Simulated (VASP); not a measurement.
# Si (P3m1) in VASP: notebook

One crystal, Si, is run at these levels: LDA; tasks: single point.

Everything below comes from runs of VASP 6.6.1. Logs are shortened: lines on timing, memory, paths and dates and some standing lists are left out, and cuts for length are marked.

**1. The cell of the first run**

The structure is trigonal, space group P3m1 (No. 156). Conventional cell: a = 3.802 Å, b = 3.802 Å, c = 6.289 Å, α = 90.00°, β = 90.00°, γ = 120.00°. Si (site symmetry 3m) has 3 Si at 2.26 Å as nearest neighbours. Si (site symmetry 3m) has 4 Si at 2.33 to 2.35 Å as nearest neighbours. Around Si (site symmetry 3m) lie 4 Si at 2.33 to 2.62 Å. Si (site symmetry 3m) is surrounded by 4 Si at 2.26 to 2.35 Å.

This isn't the form of Si at room conditions, which is diamond.

**2. Single point, LDA (atom 1 (Si) moved -0.270 Å along Cartesian [0 0 1])**

File INCAR:

```
PREC     = Accurate       # precision mode
ENCUT    = 520            # plane-wave cutoff, eV
EDIFF    = 1E-6           # SCF threshold, eV
ISMEAR   = 0              # smearing method
SIGMA    = 0.03           # smearing width, eV
LREAL    = F              # projectors in reciprocal space
LASPH    = T              # aspherical terms in the spheres
NELM     = 100            # most SCF steps
ALGO     = Normal         # electronic algorithm
ISIF     = 2              # what is computed and relaxed
LWAVE    = F              # write WAVECAR
LCHARG   = F              # write CHGCAR
GGA      = CA             # functional
NBANDS   = 16             # bands
```

File KPOINTS:

```
Automatic mesh
0
Gamma
  12 12 6
```

File POSCAR:

```
Si
1.0
    3.8019754738      0.0000000000      0.0000000000
   -1.9009877369      3.2926073448      0.0000000000
    0.0000000000      0.0000000000      6.2891202194
Si
4
Direct
    0.3333333333      0.6666666667      0.0201020096
    0.6666666667      0.3333333333      0.5630332926
    0.3333333333      0.6666666667      0.4369667074
    0.6666666667      0.3333333333      0.9369667074
```

Potentials or basis: VASP PAW LDA potentials, release 64 (Si).

On the command line:

```bash
$ cat potpaw_LDA.64/Si/POTCAR > POTCAR
$ mpirun -np 1 vasp_std > vasp.out
```

OUTCAR:

```text
PREC = Accurate
   ENCUT = 520
   EDIFF = 1E-6
   ISMEAR = 0
   LREAL = F
   LASPH = T
   NELM = 100
   ISIF = 2
   GGA = CA

 ion  position               nearest neighbor table
   1  0.333  0.667  0.020-   4 2.26   4 2.26   4 2.26   3 2.62
   2  0.667  0.333  0.563-   3 2.33   3 2.33   3 2.33   4 2.35
   3  0.333  0.667  0.437-   2 2.33   2 2.33   2 2.33   1 2.62
   4  0.667  0.333  0.937-   1 2.26   1 2.26   1 2.26   2 2.35

  LATTYP: Found a hexagonal cell.
 ALAT       =     3.8019754738
 C/A-ratio  =     1.6541716965

  Lattice vectors:

 A1 = (   3.8019754738,   0.0000000000,   0.0000000000)
 A2 = (  -1.9009877369,   3.2926073448,   0.0000000000)
 A3 = (   0.0000000000,   0.0000000000,   6.2891202194)

Analysis of symmetry for initial positions (statically):
=====================================================================
 Subroutine PRICEL returns:
 Original cell was already a primitive cell.

 Routine SETGRP: Setting up the symmetry group for a
 hexagonal supercell.

 Subroutine GETGRP returns: Found  6 space group operations
 (whereof  6 operations were pure point group operations)
 out of a pool of 24 trial point group operations.

The static configuration has the point symmetry C_3v.

Analysis of symmetry for dynamics (positions and initial velocities):
=====================================================================
 Subroutine PRICEL returns:
 Original cell was already a primitive cell.

 Routine SETGRP: Setting up the symmetry group for a
 hexagonal supercell.

 Subroutine GETGRP returns: Found  6 space group operations
 (whereof  6 operations were pure point group operations)
 out of a pool of 24 trial point group operations.

The dynamic configuration has the point symmetry C_3v.

 Subroutine INISYM returns: Found  6 space group operations
 (whereof  6 operations are pure point group operations),
 and found     1 'primitive' translations

----------------------------------------------------------------------------------------

                                     Primitive cell

  volume of cell :      78.7298

  direct lattice vectors                    reciprocal lattice vectors
     3.801975474  0.000000000  0.000000000     0.263021160  0.151855338  0.000000000
    -1.900987737  3.292607345  0.000000000     0.000000000  0.303710675  0.000000000
     0.000000000  0.000000000  6.289120219     0.000000000  0.000000000  0.159004752

  length of vectors
     3.801975474  3.801975474  6.289120219     0.303710675  0.303710675  0.159004752

  position of ions in fractional coordinates (direct lattice)
     0.333333333  0.666666667  0.020102010
     0.666666667  0.333333333  0.563033293
     0.333333333  0.666666667  0.436966707
     0.666666667  0.333333333  0.936966707

  ion indices of the primitive-cell ions
   primitive index   ion index
                 1           1
                 2           2
                 3           3
                 4           4

----------------------------------------------------------------------------------------

 KPOINTS: Automatic mesh

Automatic generation of k-mesh.
 Grid dimensions read from file:
 generate k-points for:   12   12    6

 Generating k-lattice:

  Cartesian coordinates                     Fractional coordinates (reciprocal lattice)
     0.021918430  0.012654611  0.000000000     0.083333333  0.000000000  0.000000000
     0.000000000  0.025309223  0.000000000     0.000000000  0.083333333  0.000000000
     0.000000000  0.000000000  0.026500792     0.000000000  0.000000000  0.166666667

  Length of vectors
     0.025309223  0.025309223  0.026500792

  Shift w.r.t. Gamma in fractional coordinates (k-lattice)
     0.000000000  0.000000000  0.000000000

 Subroutine IBZKPT returns following result:
 ===========================================

 Found    100 irreducible k-points:

 Following reciprocal coordinates:
            Coordinates               Weight
  0.000000  0.000000  0.000000      1.000000
  0.083333  0.000000  0.000000      6.000000
  0.166667 -0.000000  0.000000      6.000000
  0.250000  0.000000  0.000000      6.000000
  0.333333  0.000000  0.000000      6.000000
  0.416667  0.000000  0.000000      6.000000
[... 16 lines left out ...]
  0.166667 -0.000000  0.166667      6.000000
  0.000000  0.166667  0.166667      6.000000
 [... further k-points ...]
   k-points           NKPTS =    100   k-points in BZ     NKDIM =    100   number of bands    NBANDS=     16
   number of dos      NEDOS =    301   number of ions     NIONS =      4
   total plane-waves  NPLWV =  37632
   dimension x,y,z NGX =    28 NGY =   28 NGZ =   48
   dimension x,y,z NGXF=    56 NGYF=   56 NGZF=   96
   ions per type =               4
   NGX,Y,Z   is equivalent  to a cutoff of  12.24, 12.24, 12.69 a.u.
   NGXF,Y,Z  is equivalent  to a cutoff of  24.49, 24.49, 25.38 a.u.
 SYSTEM =  unknown system
   PREC   = accura    normal or accurate (medium, high low for compatibility)
   ISTART =      0    job   : 0-new  1-cont  2-samecut
   ICHARG =      2    charge: 1-file 2-atom 10-const
   ISPIN  =      1    spin polarized calculation?
   LNONCOLLINEAR =      F non collinear calculations
   LSORBIT =      F    spin-orbit coupling
   LASPH  =      T    aspherical Exc in radial PAW
   ENCUT  =  520.0 eV  38.22 Ry    6.18 a.u.   7.07  7.07 11.69*2*pi/ulx,y,z
   NELM   =    100;   NELMIN=  2; NELMDL= -5     # of ELM steps
   EDIFF  = 0.1E-05   stopping-criterion for ELM
   LREAL  =      F    real-space projection
   EDIFFG = 0.1E-04   stopping-criterion for IOM
   NSW    =      0    number of steps for IOM
   IBRION =     -1    ionic relax: 0-MD 1-quasi-New 2-CG
   NFREE  =      0    steps in history (QN), initial steepest desc. (CG)
   ISIF   =      2    stress and relaxation
   ISYM   =      2    0-nonsym 1-usesym 2-fastsym
   POTIM  = 0.5000    time-step for ionic-motion
   TEBEG  =    0.0;   TEEND  =   0.0 temperature during run
   PSTRESS=    0.0 pullay stress
   NELECT =      16.0000    total number of electrons
   NUPDOWN=      -1.0000    fix difference up-down
   EMIN   =  10.00;   EMAX   =-10.00  energy-range for DOS
   EFERMI =   0.00;   METHOD = LEGACY
   ISMEAR =     0;   SIGMA  =   0.03  broadening in eV -4-tet -1-fermi 0-gaus
   EFERMI_NEDOS =   21; number of points for ismear=-14 and -15
   IALGO  =     38    algorithm
   IMIX   =      4    mixing-type and parameters
     AMIX     =   0.40;   BMIX     =  1.00
     AMIX_MAG =   1.60;   BMIX_MAG =  1.00
  volume/ion in A,a.u.               =      19.68       132.82
  Fermi-wavevector in a.u.,A,eV,Ry     =   0.962502  1.818866 12.604582  0.926411
  Thomas-Fermi vector in A             =   2.091967
   LORBIT       =      0    0 simple, 1 ext, 2 COOP (PROOUT), +10 PAW based schemes
   GGA     = CA    functional components
   LHFCALC =     F    Hartree Fock is set to
   AEXX    =    0.0000 exact exchange contribution
   IVDW    =     0    specifies the selected vdW correction
   LEPSILON=     F    determine dielectric tensor
   LRPA    =     F    only Hartree local field effects (RPA)
 non-spin polarized calculation
 Gauss-broadening in eV      SIGMA  =   0.03
  energy-cutoff  :      520.00
  volume of cell :       78.73
 maximum number of plane-waves:      2138
   NGX = 15   NGY = 15   NGZ = 23

 number of electron      15.9999998 magnetization

 Free energy of the ion-electron system (eV)
  ---------------------------------------------------
  ext. energy  EPLUGINS =         0.00000000
  ---------------------------------------------------
  free energy    TOTEN  =       -23.38972556 eV

  energy without entropy =      -23.38952864  energy(sigma->0) =      -23.38962710

 E-fermi :   6.2958     XC(G=0):  -9.6637

 val. band max:        6.2137553874   @ k =   0.5000   0.0000   0.0000
 cond. band min:       6.2969789274   @ k =   0.5000   0.0000   0.1667
 fundamental gap:      0.0832235399
 Fermi energy:         6.2958282708

 k-point     1 :       0.0000    0.0000    0.0000
  band No.  band energies     occupation
      1      -6.2820      2.00000
      2      -3.9815      2.00000
      3      -0.6755      2.00000
      4       4.3206      2.00000
      5       4.3206      2.00000
      6       5.9968      2.00000
[... 8 lines left out ...]
     15      10.1369      0.00000
     16      12.2934      0.00000

 k-point     2 :       0.0833    0.0000    0.0000
  band No.  band energies     occupation
      1      -6.1987      2.00000
      2      -3.8978      2.00000
      3      -0.6221      2.00000
      4       3.6189      2.00000
      5       4.1538      2.00000
      6       5.3792      2.00000
[... 8 lines left out ...]
     15      10.5106      0.00000
     16      11.6876      0.00000

 k-point     3 :       0.1667   -0.0000    0.0000
  band No.  band energies     occupation
      1      -5.9508      2.00000
      2      -3.6483      2.00000
      3      -0.4923      2.00000
      4       2.4029      2.00000
      5       3.7808      2.00000
      6       4.1669      2.00000
[... 8 lines left out ...]
     15      11.1297      0.00000
     16      11.9040      0.00000

 k-point     4 :       0.2500    0.0000    0.0000
  band No.  band energies     occupation
      1      -5.5453      2.00000
      2      -3.2395      2.00000
      3      -0.4656      2.00000
      4       1.3773      2.00000
      5       2.8643      2.00000
      6       3.3850      2.00000
[... 8 lines left out ...]
     15      11.7422      0.00000
     16      12.6768      0.00000

 k-point     5 :       0.3333    0.0000    0.0000
  band No.  band energies     occupation
      1      -5.0013      2.00000
      2      -2.6887      2.00000
      3      -1.0004      2.00000
      4       1.0651      2.00000
      5       1.6850      2.00000
      6       3.0645      2.00000
[... 8 lines left out ...]
     15      12.8081      0.00000
     16      12.8846      0.00000

 k-point     6 :       0.4167    0.0000    0.0000
  band No.  band energies     occupation
      1      -4.3835      2.00000
      2      -2.0592      2.00000
      3      -1.8594      2.00000
      4       0.4783      2.00000
      5       1.5241      2.00000
      6       2.8610      2.00000
[... 8 lines left out ...]
     15      12.8434      0.00000
     16      13.7747      0.00000
[... 267 lines left out ...]
 k-point    21 :       0.0833    0.0000    0.1667
  band No.  band energies     occupation
      1      -6.1233      2.00000
      2      -4.1555      2.00000
      3      -0.1827      2.00000
      4       3.6729      2.00000
      5       4.2023      2.00000
      6       5.0923      2.00000
[... 8 lines left out ...]
     15      10.5304      0.00000
     16      12.0847      0.00000

 k-point    22 :       0.0000    0.0833    0.1667
  band No.  band energies     occupation
      1      -6.1233      2.00000
      2      -4.1555      2.00000
      3      -0.1827      2.00000
      4       3.6753      2.00000
      5       4.2014      2.00000
      6       5.0794      2.00000
[... 8 lines left out ...]
     15      10.6096      0.00000
     16      12.1022      0.00000

 k-point    23 :       0.1667   -0.0000    0.1667
  band No.  band energies     occupation
      1      -5.8756      2.00000
      2      -3.9079      2.00000
      3      -0.0672      2.00000
      4       2.4739      2.00000
      5       3.8315      2.00000
      6       3.9304      2.00000
[... 8 lines left out ...]
     15      11.2180      0.00000
     16      12.0149      0.00000

 k-point    24 :       0.0000    0.1667    0.1667
  band No.  band energies     occupation
      1      -5.8756      2.00000
      2      -3.9079      2.00000
      3      -0.0676      2.00000
      4       2.4812      2.00000
      5       3.8305      2.00000
      6       3.9126      2.00000
[... 8 lines left out ...]
     15      11.5707      0.00000
     16      11.7717      0.00000

 [... further k-points ...]

------------------------ aborting loop because EDIFF is reached ----------------------------------------

  FORCE on cell =-STRESS in cart. coord.  units (eV):
  Direction    XX          YY          ZZ          XY          YZ          ZX
  --------------------------------------------------------------------------------------
  -------------------------------------------------------------------------------------
  Total        1.7475628      1.7475628     -1.6185696      0.0000000      0.0000000      0.0000000
  in kB       35.5634778     35.5634778    -32.9384238      0.0000000      0.0000000      0.0000000
  external PRESSURE =      12.7295106 kB  Pullay stress =       0.0000000 kB

 VOLUME and BASIS-vectors are now :
 -----------------------------------------------------------------------------
  energy-cutoff  :      520.00
  volume of cell :       78.73
      direct lattice vectors                 reciprocal lattice vectors
     3.801975474  0.000000000  0.000000000     0.263021160  0.151855338  0.000000000
    -1.900987737  3.292607345  0.000000000     0.000000000  0.303710675  0.000000000
     0.000000000  0.000000000  6.289120219     0.000000000  0.000000000  0.159004752

 POSITION                                       TOTAL-FORCE (eV/Angst)
 -----------------------------------------------------------------------------------
     -0.00000      2.19507      0.12642        -0.000000      0.000000      2.581426
      1.90099      1.09754      3.54098         0.000000     -0.000000     -0.420983
     -0.00000      2.19507      2.74814         0.000000     -0.000000     -1.125457
      1.90099      1.09754      5.89270         0.000000     -0.000000     -1.034986
 -----------------------------------------------------------------------------------
    total drift:                               -0.000000      0.000000      0.000085

  FREE ENERGIE OF THE ION-ELECTRON SYSTEM (eV)
  ---------------------------------------------------
  free  energy   TOTEN  =       -23.3897255608 eV

  energy  without entropy=      -23.3895286351  energy(sigma->0) =      -23.38962710
```

Run time: 75 s. Hardware: 1 thread of AMD EPYC 9R45 (Zen 5), shared host; peak memory 0.18 GiB.

What came out:

```
Free energy            : -23.3897 eV
Pressure               : 1.3 GPa
Largest force          : 2.581 eV/Å
Band gap on the k mesh : none (metal or under the smearing width)
```

Forces in eV/Å, atoms in the order of the input:
```
Si   0.000  0.000  2.581
Si   0.000  0.000 -0.421
Si   0.000  0.000 -1.125
Si   0.000  0.000 -1.035
```

Caveat: forces of over 1 eV/Å show positions far from the minimum, so gaps and moduli don't describe the material at rest.

[end of part 1 of 2]
